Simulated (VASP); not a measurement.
The system is TaCo.

```xyz
2
Lattice="3.0684 0.0000 0.0000 0.0000 3.0684 0.0000 0.0000 0.0000 3.0684" Properties=species:S:1:pos:R:3 pbc="T T T"
Ta    0.0000    0.0000    0.0000
Co    1.5342    1.5342    1.5342
```

The cell comes from a database or a generator and needn't be the stable form of this composition.

Base run:

```yaml
Program: VASP 6.6.1
Functional: PBE
Potentials_or_basis: VASP PAW PBE potentials, release 64 (Ta_pv, Co)
Cutoff: 520 eV
k_mesh: 9 × 9 × 9
Occupations: fermi-dirac, width 0.05 eV
Spin: collinear spin, ferromagnetic start
Starting_moments: "[0.0, 3.5] μB"
```

Its results: pressure 2.0 GPa; net moment 1.75 μB per cell; site moments Ta +0.25; Co +1.43 μB.

Task: After a change of settings the same cell gave: pressure -4.1 GPa; net moment 1.81 μB per cell; site moments Ta +0.24; Co +1.50 μB. Which change was it?
A. functional from PBE to AM05; moments at the start from [0.0, 3.5] to [0.0, 2.0]
B. further incar settings from ALGO = Normal; EDIFF = 1e-06; NBANDS = 21 to ALGO = Normal; EDIFF = 1e-07; NBANDS = 21; moments at the start from [0.0, 3.5] to [0.0, 2.0]
C. functional from PBE to TPSS; moments at the start from [0.0, 3.5] to [0.0, 2.0]
D. functional from PBE to revTPSS; moments at the start from [0.0, 3.5] to [0.0, 2.0]

Result: D.

Caveats: the PAW data sets were made with another functional, which shifts forces and pressure a little (some runs).

Timing: 6 timed runs behind this (inputs of 2 atoms) needed 19 to 98 s of wall time each (median 54 s), on one MPI rank of various AMD EPYC and Intel Xeon processors. Of these: PBE single point (2 runs), 19 to 35 s each; AM05 band structure, 36 s; TPSS band structure, 72 s; revTPSS band structure, 98 s. Launch command: `mpirun -np 1 vasp_std > vasp.out`. Each time covers all that its run computed. The hosts were shared with other jobs, which can slow a run.
